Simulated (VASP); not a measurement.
AcMgO3: single point with PBEsol

The system is AcMgO3.

```
CELL_PARAMETERS angstrom
4.07178 0.00000 0.00000
0.00000 4.07178 0.00000
0.00000 0.00000 4.07178
ATOMIC_POSITIONS crystal
Ac 0.00000 0.00000 0.00000
Mg 0.50000 0.50000 0.50000
O 0.50000 0.50000 0.00000
O 0.50000 0.00000 0.50000
O 0.00000 0.50000 0.50000
```

The cell comes from a database or a generator and needn't be the stable form of this composition.

```
Program                : VASP 6.6.1
Task                   : single point
Functional             : PBEsol
Potentials or basis    : VASP PAW PBE potentials, release 64 (Ac, Mg, O)
Cutoff                 : 520 eV
k mesh                 : 6 × 6 × 6
Occupations            : gaussian, width 0.05 eV
Spin                   : no spin polarisation
Dipole correction      : no
Further INCAR settings : ALGO = Normal; EDIFF = 1e-07; NBANDS = 24
```

- Pressure: -10.5 GPa
- Band gap on the k mesh: none (metal or under the smearing width)

Levels at points of the mesh, in eV from the Fermi level:
```tsv
k point	band 11	band 12	band 13	band 14	band 15	band 16	band 17	band 18	band 19	band 20
(0.00, 0.00, 0.00)	-0.95	-0.95	-0.95	0.26	0.26	0.26	3.88	3.88	5.20	6.76
(0.50, 0.00, 0.00)	-1.91	-1.83	-1.03	-1.03	-0.35	-0.35	6.14	6.27	7.05	7.38
(0.50, 0.50, 0.00)	-1.82	-1.71	-0.78	-0.78	-0.42	0.14	6.94	7.11	7.23	7.23
(0.50, 0.50, 0.50)	-1.55	-0.40	-0.40	0.14	0.14	0.14	5.86	5.86	5.86	7.71
```

Wall time 27 s on 1 thread of Intel(R) Xeon(R) Platinum 8488C (Sapphire Rapids), on a shared host, peak memory 0.2 GiB.

Caveat: the PAW data sets were made with another functional, which shifts forces and pressure a little; spin-orbit coupling is left out, which moves the levels of the heavy elements; an odd number of electrons without spin polarisation forces a metal; a magnetic or distorted state may lie lower.
